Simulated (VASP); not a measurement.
Write the native input for VASP 6.6.1 that does the following.

```
Task                   : electric field gradients
Functional             : r2SCAN
Potentials or basis    : VASP PAW PBE potentials, release 64 (Mn_pv, Zn)
Cutoff                 : 520 eV
k mesh                 : 12 × 12 × 12
Occupations            : fermi-dirac, width 0.03 eV
Spin                   : collinear spin, ferromagnetic start
Starting moments       : [4.0, 0.0] μB
Dipole correction      : no
Further INCAR settings : ALGO = Normal; EDIFF = 1e-08; NBANDS = 24
```

Crystal: MnZn.

```
CELL_PARAMETERS angstrom
2.99917 0.00000 0.00000
0.00000 2.99917 0.00000
0.00000 0.00000 2.99917
ATOMIC_POSITIONS crystal
Mn 0.00000 0.00000 0.00000
Zn 0.50000 0.50000 0.50000
```

The input as run:

POSCAR

```
MnZn
1.0
    2.9991690000      0.0000000000      0.0000000000
    0.0000000000      2.9991690000      0.0000000000
    0.0000000000      0.0000000000      2.9991690000
Mn Zn
1 1
Direct
    0.0000000000      0.0000000000      0.0000000000
    0.5000000000      0.5000000000      0.5000000000
```

INCAR.step1

```
ALGO = Normal
EDIFF = 1E-4
ENCUT = 520
GGA = PE
ISMEAR = -1
ISPIN = 2
LASPH = T
LCHARG = F
LMAXMIX = 4
LREAL = F
LWAVE = T
MAGMOM = 4 0
NBANDS = 24
NELM = 150
PREC = Accurate
SIGMA = 0.03
```

INCAR.step2

```
ALGO = Normal
EDIFF = 1E-8
ENCUT = 520
ISIF = 2
ISMEAR = -1
ISPIN = 2
ISTART = 1
LASPH = T
LCHARG = F
LEFG = T
LMAXMIX = 4
LMIXTAU = T
LORBIT = 11
LREAL = F
LWAVE = F
MAGMOM = 4 0
METAGGA = R2SCAN
NBANDS = 24
NELM = 150
PREC = Accurate
SIGMA = 0.03
```

KPOINTS

```
k-points
0
Gamma
  12 12 12
```

Potentials or basis: VASP PAW PBE potentials, release 64 (Mn_pv, Zn).

The run is started by

```console
$ cat potpaw_PBE.64/Mn_pv/POTCAR potpaw_PBE.64/Zn/POTCAR > POTCAR
$ cp INCAR.step1 INCAR
$ mpirun -np 1 vasp_std > vasp.out
$ cp INCAR.step2 INCAR
$ mpirun -np 1 vasp_std > vasp.out
```

It gave:

- Pressure: 6.9 GPa
- Net moment: 3.65 μB per cell
- Site moments: Mn +3.73; Zn -0.11 μB
- Largest electric field gradient by atom: under 0.05 V/Å² on every atom
- Valence electrons inside the program's atomic spheres: Mn 11.57; Zn 10.97

Caveat: the cell stands under pressure; the PAW data sets were made with another functional, which shifts forces and pressure a little.

Run time: 2.3 min on 1 thread of Intel(R) Xeon(R) 6975P-C (Granite Rapids) (shared host), peak memory 0.21 GiB.
